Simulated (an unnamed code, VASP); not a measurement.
## GeSe in two plane-wave programs

Wanted: the spread between two codes on one cell, functional and k mesh. The structure shown is the end of the unnamed-code relaxation below.

Calculated with the unnamed code; plane waves, with VASP 6.6.1 beside it; single point at PBEsol with D3(BJ) and single point at PBEsol.

**1. Starting point**

The cell holds 12 atoms: 6 Ge and 6 Se. Its edges and angles: a = 3.820 Å, b = 4.380 Å, c = 28.574 Å, α = 90.0°, β = 90.0°, γ = 90.0°. It derives from GeSe. As first built, before any earlier steps moved the atoms: kind sheets cut from a layered crystal; sheets 3; fields 0 to 0.4 V/Å. Vacuum lies along c.

**2. The unnamed code: relaxation, PBEsol with D3(BJ)**

The unnamed code runs on its default PAW (the set named soft_2) files.

This run makes the geometry at which the two programs are then compared.

input.yaml

```yaml
crystal:
  lattice:
    - [3.82, 0.0, 0.0]
    - [0.0, 4.38, 0.0]
    - [0.0, 0.0, 28.57382]
  atoms:
    - { symbol: Ge, position: [0.25, 0.394, 0.737521969] }
    - { symbol: Se, position: [0.75, 0.003, 0.727326273] }
    - { symbol: Se, position: [0.25, 0.503, 0.650292121] }
    - { symbol: Ge, position: [0.75, 0.894, 0.640096424] }
    - { symbol: Ge, position: [0.25, 0.106, 0.548712773] }
    - { symbol: Se, position: [0.75, 0.497, 0.538517076] }
    - { symbol: Se, position: [0.25, 0.997, 0.461482924] }
    - { symbol: Ge, position: [0.75, 0.606, 0.451287227] }
    - { symbol: Ge, position: [0.25, 0.394, 0.359903576] }
    - { symbol: Se, position: [0.75, 0.003, 0.349707879] }
    - { symbol: Se, position: [0.25, 0.503, 0.272673727] }
    - { symbol: Ge, position: [0.75, 0.894, 0.262478031] }
kpoints:
  mp_grid: { grid: [6, 6, 1] }
scf:
  occupations: { method: fermi_dirac, width: 0.02 }
  n_extra_bands: 11
hamiltonian:
  xc: pbesol
  pseudopotentials: { kind: paw }
  dispersion: d3bj
output:
  forces: true
  write_potential: true
  volumetric_format: []
relax:
  f_tol: 0.03
  max_steps: 45
```

Launch:

```console
$ dft run input.yaml --threads 4 --pin off --max-ram 11264MiB --backend cpu --events-out ev --progress --plain --runs-dir out
```

Numbers of over 12 decimals in the logs are rounded to 6 here.

The program printed:

```text
scf.n_extra_bands = 11 over 90 filled bands (N_el = 180.0): the run solves 101 bands
Engine: dft, x86_64-unknown-linux-gnu
Pseudopotentials: kind: paw
Pseudopotential: Ge, paw, valence charge 14, recommended cutoff 420 eV (normal), Ge.paw
Pseudopotential: Se, paw, valence charge 16, recommended cutoff 420 eV (normal), Se.paw
Functional definition: PBEsol
  exchange = pbesol_x
  correlation = pbesol_c
Crystal: 12 atoms, lattice volume = 478.086 Å³
Basis set: ecut = 420 eV, 9369 PW (Γ), exchange–correlation on 54×60×384 points (8 copies of the dense FFT grid, shifted against one another)
Bands: 101, of which v1, the nominal top of the filled ones, is band 90 counted from 1 (89 counted from 0)
Symmetry: 4 space group operations
Space group: Pmn21 (ITA 31), of the structure as read, at distance tolerance 7.8e-5 Å
k-points: 16 of 36 (time reversal used)
Non-local potential: Ge, projectors of the file, l = 0: 2, l = 1: 2, l = 2: 3, l = 3: 1
Non-local potential: Se, projectors of the file, l = 0: 2, l = 1: 2, l = 2: 3, l = 3: 1
PAW form: soft (Blöchl's): semilocal exchange-correlation on the pseudo side does not see the compensation charge
PAW frozen core: Ge, regenerated for the run's functional, and the local potential with it (the file was generated under x = pbe(κ = 0.804, μ = 0.219515), c = pbe(β = 0.066725))
PAW frozen core: Se, regenerated for the run's functional, and the local potential with it (the file was generated under x = pbe(κ = 0.804, μ = 0.219515), c = pbe(β = 0.066725))
PAW one-centre angular grid: Ge, 590 points (default); XC on 64 Gauss nodes
PAW one-centre angular grid: Se, 590 points (default); XC on 64 Gauss nodes
Initial density: superposition of atomic densities (neutral atoms: chi_scale 0, normalization atom), corrected by the library's trained network
Initial wavefunctions: pseudopotential atomic-orbital guess
Functional: x = pbesol(κ = 0.804, μ = 0.123457), c = pbesol(β = 0.046)
SCF iter   1: F=—  HF=-58071.895766 eV  |F-HF|=—  |Δ(HF+E_count)|=         —  Δρ=2.01e-3  dr2=5.95e-2  ethr=1.77e-3  ⟨swp⟩=6.6  Hψ=6022  notcnv=0  defer=1
preconditioner: auto → Resta (q_TF=auto, 2.318 Å⁻¹)  ε∞=3.5  [insulator: Δε(μ)=0.836 eV  Ē_g=8.390 eV  σ=0.020 eV  W_gap=1.00  n_scr=112 (ndim 8)  ℏωp=13.2 eV  f_vac=0.421  D(μ)=0.00/eV (n_scr^D=0)  ε∞_Penn≈3.5  vacuum switching on, ρ_ref=5.1e-3 e/Å³]
SCF iter   2: F=—  HF=-58071.882881 eV  |F-HF|=—  |Δ(HF+E_count)|=   1.29e-2  Δρ=9.90e-4  dr2=1.97e-2  ethr=3.30e-5  ⟨swp⟩=2.8  Hψ=2622  notcnv=0  defer=73
SCF iter   3: F=—  HF=-58071.881550 eV  |F-HF|=—  |Δ(HF+E_count)|=   1.33e-3  Δρ=5.96e-4  dr2=4.55e-3  ethr=1.09e-5  ⟨swp⟩=2.0  Hψ=1868  notcnv=0  defer=73
SCF iter   4: F=—  HF=-58071.881691 eV  |F-HF|=—  |Δ(HF+E_count)|=   1.42e-4  Δρ=3.14e-4  dr2=7.81e-4  ethr=2.53e-6  ⟨swp⟩=2.0  Hψ=1740  notcnv=0  defer=73
SCF iter   5: F=—  HF=-58071.881855 eV  |F-HF|=—  |Δ(HF+E_count)|=   1.64e-4  Δρ=8.90e-5  dr2=7.64e-5  ethr=4.34e-7  ⟨swp⟩=2.1  Hψ=2002  notcnv=0  defer=73
SCF iter   6: F=-58071.881888 eV  HF=-58071.881888 eV  |F-HF|=1.19e-7  |Δ(HF+E_count)|=   3.29e-5  Δρ=2.41e-5  dr2=6.35e-6  ethr=1.25e-8  ⟨swp⟩=11.0  Hψ=15494  notcnv=0
[...]
SCF converged after 2 iterations
Free energy (F): -58071.935392 eV
Harris-Foulkes:  -58071.935392 eV  (|F-HF|=1.81e-7)
Internal energy: -58071.935392 eV  (E = F + TS)
E sigma→0 (E₀):  -58071.935392 eV
Fermi energy:    3.377341 eV
--- Per-component energies (eV) ---
  E_band       = -4144.528819
  E_kinetic    = 1368.866462
  E_local      = -194722.457508  (includes V_loc(G=0)·N_el)
  E_nonlocal   = -1059.646461
  E_hartree    = 95881.330163
  E_xc         = -1068.090266
  E_vxc        = -973.422757  (∫ρ·V_xc dr)
  E_paw        = -23053.342467  (= ΣΔE_a)
  E_vpaw       = -520.437012  (= ΣTr[D̂ρ^β])
  E_aug_tail   = -0.001773  (compensation charges beyond the density's cutoff)
  E_ewald      = 64573.122202
  E_disp       = -3.274063  (pairwise vdW)
  E_core_change = 11.558320  (= ΣΔE_core)
  E_smearing   = -0.000000  (= −TS)
  E_closure    = 0.000000  (closes the sum)
  Σ components = -58071.935392   (vs F -58071.935392, Δ=0.00e0)
--- Forces (eV/Å), atoms counted from 1 ---
  atom   1  Ge     0.00000000     0.02832834    -0.02438411
  atom   2  Se    -0.00000000    -0.01691076     0.02237988
  atom   3  Se     0.00000000    -0.02398197    -0.00023836
  atom   4  Ge     0.00000000     0.02380516     0.01334830
  atom   5  Ge    -0.00000000    -0.00878307    -0.00185657
  atom   6  Se     0.00000000    -0.00245903    -0.01959714
  atom   7  Se     0.00000000    -0.00245903     0.01959714
  atom   8  Ge    -0.00000000    -0.00878307     0.00185657
  atom   9  Ge     0.00000000     0.02380516    -0.01334830
  atom  10  Se     0.00000000    -0.02398197     0.00023836
  atom  11  Se    -0.00000000    -0.01691076    -0.02237988
  atom  12  Ge     0.00000000     0.02832834     0.02438411
  max |Σ_I F_I| component: 2.67e-6 eV/Å
--- Band table (eV; the first three rows and the last of 16) ---
  k-point 0: bands = [... 86 lower, 1.4966, 2.1458, 2.5131, 2.7349, 3.9015, 4.8958, 5.3657, 5.4136, ... 7 higher]
  k-point 1: bands = [... 86 lower, 1.8544, 1.8761, 2.2968, 2.5979, 3.9570, 4.9361, 5.2838, 5.4764, ... 7 higher]
  k-point 2: bands = [... 86 lower, 2.0629, 2.5409, 2.7844, 2.9371, 4.1044, 4.3634, 4.5487, 4.5606, ... 7 higher]
  k-point 15: bands = [... 86 lower, 1.3647, 1.3647, 1.4555, 1.4555, 5.6888, 5.6888, 5.7730, 5.7730, ... 7 higher]
--- Relaxed structure (4 steps of the walk, 4 accepted, 0 SCFs on fresh bases) ---
  F+E_penalty+E_count = -58071.93539240 eV   max|allowed force component| = 2.833e-2 eV/Å
  atoms:
    - { symbol: Ge, position: [0.25, 0.395438, 0.733349] }
    - { symbol: Se, position: [0.750000, -0.000169242, 0.728716] }
    - { symbol: Se, position: [0.25, 0.498140, 0.646633] }
    - { symbol: Ge, position: [0.750000, 0.891469, 0.640696] }
    - { symbol: Ge, position: [0.25, 0.111035, 0.548085] }
    - { symbol: Se, position: [0.750000, 0.501089, 0.539928] }
    - { symbol: Se, position: [0.25, 1.001089, 0.460072] }
    - { symbol: Ge, position: [0.750000, 0.611035, 0.451915] }
    - { symbol: Ge, position: [0.25, 0.391469, 0.359304] }
    - { symbol: Se, position: [0.750000, -0.00186037, 0.353367] }
    - { symbol: Se, position: [0.25, 0.499831, 0.271284] }
    - { symbol: Ge, position: [0.750000, 0.895438, 0.266651] }
```

Elapsed: 2.1 min, on 4 threads of Intel Xeon at 2.50GHz (Skylake/Cascade Lake), shared host; peak memory 1.5 GiB.

Reading the cycles: dr2 is the Hartree energy of the density residual (eV), the measure of convergence; HF is the Harris–Foulkes estimate of the energy, which meets the free energy F at convergence.

**3. VASP: single point, PBEsol with D3(BJ)**

The same cell, functional, mesh and smearing now go to VASP, with its own data sets and cutoff.

Lines of VASP's logs that name or quote its potential files are left out.

INCAR

```
SYSTEM = GeSe
PREC = Accurate
ENCUT = 410
EDIFF = 1E-06
NELM = 100
ISMEAR = -1
SIGMA = 0.02
LREAL = .FALSE.
ALGO = Normal
GGA = PS
IVDW = 12
NBANDS = 74
LORBIT = 11
LWAVE = .FALSE.
LCHARG = .FALSE.
KPAR = 4
ISIF = 0
```

POSCAR

```
GeSe
1.0
    3.8200000000      0.0000000000      0.0000000000
    0.0000000000      4.3800000000      0.0000000000
    0.0000000000      0.0000000000     28.5738200000
Ge Se
6 6
Direct
    0.2500000000      0.3954376560      0.7333485794
    0.7500000000      0.8914686686      0.6406961191
    0.2500000000      0.1110345930      0.5480846221
    0.7500000000      0.6110345930      0.4519153779
    0.2500000000      0.3914686686      0.3593038809
    0.7500000000      0.8954376560      0.2666514206
    0.7500000000      0.9998307584      0.7287160553
    0.2500000000      0.4981396282      0.6466332183
    0.7500000000      0.5010886958      0.5399281416
    0.2500000000      0.0010886958      0.4600718584
    0.7500000000      0.9981396282      0.3533667817
    0.2500000000      0.4998307584      0.2712839447
```

KPOINTS

```
Automatic mesh
0
Gamma
6 6 1
0 0 0
```

PAW data sets: Ge_d and Se (PBE family, release 64).

Launch:

```console
$ mpirun -np 4 vasp_std
```

The program printed:

```text
[banner, memory and clock lines left out]
running    4 mpi-ranks, on    1 nodes
 distrk:  each k-point on    1 cores,    4 groups
 distr:  one band on    1 cores,    1 groups

 POSCAR found type information on POSCAR GeSe
 POSCAR found :  2 types and      12 ions
|                                                                             |
|               ----> ADVICE to this user running VASP <----                  |
|                                                                             |
|     You enforced a specific xc type in the INCAR file but a different       |
|     [... a line on the potential file left out ...]
|     I HOPE YOU KNOW WHAT YOU ARE DOING!                                     |
|                                                                             |

 LDA part: xc-table for (Slater+PW92), standard interpolation
 POSCAR, INCAR and KPOINTS ok, starting setup
 FFT: planning ... GRIDC
 FFT: planning ... GRID_SOFT
 FFT: planning ... GRID
 WAVECAR not read
 entering main loop
       N       E                     dE             d eps       ncg     rms          rms(c)
DAV:   1     0.133202914128E+04    0.13320E+04   -0.48858E+04  3116   0.239E+03
DAV:   2     0.208646764330E+03   -0.11234E+04   -0.10817E+04  2512   0.709E+02
DAV:   3    -0.327202690182E+02   -0.24137E+03   -0.23430E+03  3068   0.205E+02
DAV:   4    -0.546336809422E+02   -0.21913E+02   -0.21595E+02  2720   0.691E+01
DAV:   5    -0.557026507029E+02   -0.10690E+01   -0.10654E+01  3276   0.157E+01    0.864E+00
DAV:   6    -0.551946624622E+02    0.50799E+00   -0.10805E+00  3184   0.527E+00    0.524E+00
DAV:   7    -0.551330475927E+02    0.61615E-01   -0.51832E-01  3550   0.333E+00    0.784E-01
DAV:   8    -0.551202380860E+02    0.12810E-01   -0.71152E-02  3032   0.173E+00    0.327E-01
DAV:   9    -0.551195378004E+02    0.70029E-03   -0.10649E-02  2766   0.572E-01    0.114E-01
DAV:  10    -0.551192316664E+02    0.30613E-03   -0.11540E-03  3022   0.459E-01    0.621E-02
DAV:  11    -0.551189135988E+02    0.31807E-03   -0.60452E-04  3180   0.158E-01    0.253E-02
DAV:  12    -0.551189537746E+02   -0.40176E-04   -0.17294E-04  2998   0.544E-02    0.181E-02
DAV:  13    -0.551191279067E+02   -0.17413E-03   -0.15306E-04  2664   0.378E-02    0.104E-02
DAV:  14    -0.551192438579E+02   -0.11595E-03   -0.23808E-05  2318   0.301E-02    0.671E-03
DAV:  15    -0.551193530234E+02   -0.10917E-03   -0.15891E-05  2172   0.154E-02    0.368E-03
DAV:  16    -0.551194036173E+02   -0.50594E-04   -0.44468E-06  2054   0.756E-03    0.253E-03
DAV:  17    -0.551194486381E+02   -0.45021E-04   -0.89893E-06  1998   0.742E-03    0.174E-03
DAV:  18    -0.551195128726E+02   -0.64234E-04   -0.22878E-06  1882   0.770E-03    0.931E-04
DAV:  19    -0.551195474735E+02   -0.34601E-04   -0.17543E-06  1918   0.255E-03    0.513E-04
DAV:  20    -0.551195670713E+02   -0.19598E-04   -0.13842E-06  1918   0.257E-03    0.248E-04
DAV:  21    -0.551195703796E+02   -0.33083E-05   -0.14876E-07  1816   0.198E-03    0.117E-04
DAV:  22    -0.551195715662E+02   -0.11865E-05   -0.70086E-08  1694   0.681E-04    0.490E-05
DAV:  23    -0.551195719955E+02   -0.42937E-06   -0.24192E-08  1610   0.725E-04
   1 F= -.58393039E+02 E0= -.58393039E+02  d E =-.315174E-10
```

Parts of OUTCAR (step 3):

```text
ion  position               nearest neighbor table
   1  0.250  0.395  0.733-   8 2.52   7 2.58   7 2.58
   2  0.750  0.891  0.641-   7 2.56   8 2.58   8 2.58
   3  0.250  0.111  0.548-  10 2.56   9 2.57   9 2.57
   4  0.750  0.611  0.452-   9 2.56  10 2.57  10 2.57
   5  0.250  0.391  0.359-  12 2.56  11 2.58  11 2.58
   6  0.750  0.895  0.267-  11 2.52  12 2.58  12 2.58
   7  0.750  1.000  0.729-   2 2.56   1 2.58   1 2.58
   8  0.250  0.498  0.647-   1 2.52   2 2.58   2 2.58
   9  0.750  0.501  0.540-   4 2.56   3 2.57   3 2.57
  10  0.250  0.001  0.460-   3 2.56   4 2.57   4 2.57
  11  0.750  0.998  0.353-   6 2.52   5 2.58   5 2.58
  12  0.250  0.500  0.271-   5 2.56   6 2.58   6 2.58

  LATTYP: Found a simple orthorhombic cell.
 ALAT       =     3.8200000000
 B/A-ratio  =     1.1465968586
 C/A-ratio  =     7.4800575916

 Subroutine GETGRP returns: Found  4 space group operations
 (whereof  1 operations were pure point group operations)

The static configuration has the point symmetry C_1 .
 The point group associated with its full space group is C_2v.

 Found     16 irreducible k-points:

   k-points           NKPTS =     16   k-points in BZ     NKDIM =     16   number of bands    NBANDS=     74

   dimension x,y,z NGX =    28 NGY =   30 NGZ =  192
   dimension x,y,z NGXF=    56 NGYF=   60 NGZF=  384

   ENCUT  =  410.0 eV  30.13 Ry    5.49 a.u.   6.31  7.23 47.18*2*pi/ulx,y,z

   NELECT =     120.0000    total number of electrons

 k-points in reciprocal lattice and weights: Automatic mesh
   0.00000000  0.00000000  0.00000000       0.028
   0.16666667  0.00000000  0.00000000       0.056
   0.33333333  0.00000000  0.00000000       0.056
   0.50000000  0.00000000  0.00000000       0.028
   0.00000000  0.16666667  0.00000000       0.056
   0.16666667  0.16666667  0.00000000       0.111
   0.33333333  0.16666667  0.00000000       0.111
   0.50000000  0.16666667  0.00000000       0.056
   0.00000000  0.33333333  0.00000000       0.056
[...]
0.33333333  0.50000000  0.00000000       0.056
   0.50000000  0.50000000  0.00000000       0.028

 average (electrostatic) potential at core
       1 -78.3300       2 -78.4279       3 -78.4245       4 -78.4245       5 -78.4279
       6 -78.3300       7 -57.5907       8 -57.7358       9 -57.6983      10 -57.6983
      11 -57.7358      12 -57.5907

 E-fermi :   0.9167

 k-point     1 :       0.0000    0.0000    0.0000
  band No.  band energies     occupation
    ...
     56      -1.1254      2.00000
     57      -0.9680      2.00000
     58      -0.3108      2.00000
     59       0.0582      2.00000
     60       0.2800      2.00000
     61       1.4361      0.00000
     62       2.4317      0.00000
     63       2.8954      0.00000
     64       2.9450      0.00000
     65       3.1063      0.00000
    ...

 k-point     2 :       0.1667    0.0000    0.0000
  band No.  band energies     occupation
    ...
     56      -1.1710      2.00000
     57      -0.6892      2.00000
     58      -0.2035      2.00000
     59       0.0533      2.00000
     60       0.1268      2.00000
     61       1.6066      0.00000
     62       2.3988      0.00000
     63       2.8719      0.00000
     64       2.9193      0.00000
     65       3.1699      0.00000
    ...

 k-point     3 :       0.3333    0.0000    0.0000
  band No.  band energies     occupation
    ...
     56      -0.9797      2.00000
     57      -0.5562      2.00000
     58      -0.5151      2.00000
     59      -0.2695      2.00000
     60      -0.2683      2.00000
     61       1.3566      0.00000
     62       1.5675      0.00000
     63       1.8569      0.00000
     64       2.1058      0.00000
     65       2.3504      0.00000
    ...

 Edisp (eV)   -3.27347

  energy-cutoff  :      410.00
  volume of cell :      478.09
      direct lattice vectors                 reciprocal lattice vectors
     3.820000000  0.000000000  0.000000000     0.261780105  0.000000000  0.000000000
     0.000000000  4.380000000  0.000000000     0.000000000  0.228310502  0.000000000
     0.000000000  0.000000000 28.573820000     0.000000000  0.000000000  0.034997071

 POSITION                                       TOTAL-FORCE (eV/Angst)
 -----------------------------------------------------------------------------------
      0.95500      1.73202     20.95457        -0.000000      0.041042     -0.006301
      2.86500      3.90463     18.30714         0.000000      0.036898     -0.003184
      0.95500      0.48633     15.66087         0.000000     -0.022131      0.014096
      2.86500      2.67633     12.91295         0.000000     -0.022131     -0.014096
      0.95500      1.71463     10.26668         0.000000      0.036898      0.003184
      2.86500      3.92202      7.61925        -0.000000      0.041042      0.006301
      2.86500      4.37926     20.82220         0.000000     -0.029413      0.036013
      0.95500      2.18185     18.47678         0.000000     -0.036256     -0.013594
      2.86500      2.19477     15.42781         0.000000      0.009861     -0.008977
      0.95500      0.00477     13.14601         0.000000      0.009861      0.008977
      2.86500      4.37185     10.09704         0.000000     -0.036256      0.013594
      0.95500      2.18926      7.75162         0.000000     -0.029413     -0.036013
 -----------------------------------------------------------------------------------
    total drift:                                0.000000     -0.001443     -0.000080

  FREE ENERGIE OF THE ION-ELECTRON SYSTEM (eV)
  ---------------------------------------------------
  free  energy   TOTEN  =       -58.3930385542 eV

  energy  without entropy=      -58.3930385542  energy(sigma->0) =      -58.39303855

 total charge
# of ion       s       p       d       tot
------------------------------------------
    1        1.314   0.822  10.023  12.159
    2        1.308   0.812  10.028  12.148
    3        1.306   0.815  10.028  12.149
    4        1.306   0.815  10.028  12.149
    5        1.308   0.812  10.028  12.148
    6        1.314   0.822  10.023  12.159
    7        1.476   2.305   0.033   3.815
    8        1.477   2.307   0.039   3.823
    9        1.477   2.303   0.037   3.817
   10        1.477   2.303   0.037   3.817
   11        1.477   2.307   0.039   3.823
   12        1.476   2.305   0.033   3.815
--------------------------------------------------
tot         16.716  18.728  60.376  95.820

[... 3 further parts left out ...]
```

**4. Side by side**

Known differences besides the PAW data sets themselves: the data sets hold 180 valence electrons in the unnamed code (default PAW (the set named soft_2) files) and 120 in VASP; the cutoff is 420 eV in the unnamed code and 410 eV in VASP; the unnamed code makes its cores anew for this functional, VASP keeps those of its PBE data sets; VASP leaves aspherical gradient terms in its spheres out (LASPH is not set), the unnamed code keeps them. Total energies have different zeros and are not compared.

The two programs side by side:

| quantity | unnamed code | VASP | difference |
| --- | --- | --- | --- |
| gap on the k mesh (eV) | 0.881 | 0.876 | +0.004 |

Forces on 10 of the 12 atoms, picked by the larger force of the two programs (eV/Å; atoms numbered as in POSCAR):

| atom | unnamed code x, y, z | VASP x, y, z |
| --- | --- | --- |
| Ge1 | 0.000, 0.028, -0.024 | 0.000, 0.041, -0.006 |
| Ge2 | 0.000, 0.024, 0.013 | 0.000, 0.037, -0.003 |
| Ge3 | 0.000, -0.009, -0.002 | 0.000, -0.022, 0.014 |
| Ge4 | 0.000, -0.009, 0.002 | 0.000, -0.022, -0.014 |
| Ge5 | 0.000, 0.024, -0.013 | 0.000, 0.037, 0.003 |
| Ge6 | 0.000, 0.028, 0.024 | 0.000, 0.041, 0.006 |
| Se7 | 0.000, -0.017, 0.022 | 0.000, -0.029, 0.036 |
| Se8 | 0.000, -0.024, 0.000 | 0.000, -0.036, -0.014 |
| Se11 | 0.000, -0.024, 0.000 | 0.000, -0.036, 0.014 |
| Se12 | 0.000, -0.017, -0.022 | 0.000, -0.029, -0.036 |

The forces differ by 11 meV/Å r.m.s., which is 55.0 % of the r.m.s. force of 0.02 eV/Å (both taken over all components).

(Part 1 of 2 ends here.)

[Lines on the potential files, build, host, timing and source positions are cut from VASP's logs without a mark.]

[Logs are printed without paths, hosts, clocks, repeated set-up lines and the standing remarks that a program may print on its own settings, such as how far it seeks lower states.]

[Hosts, paths, dates, database ids (printed as entryN), source tags and the programs' standing remarks are cut or masked in the printed files.]
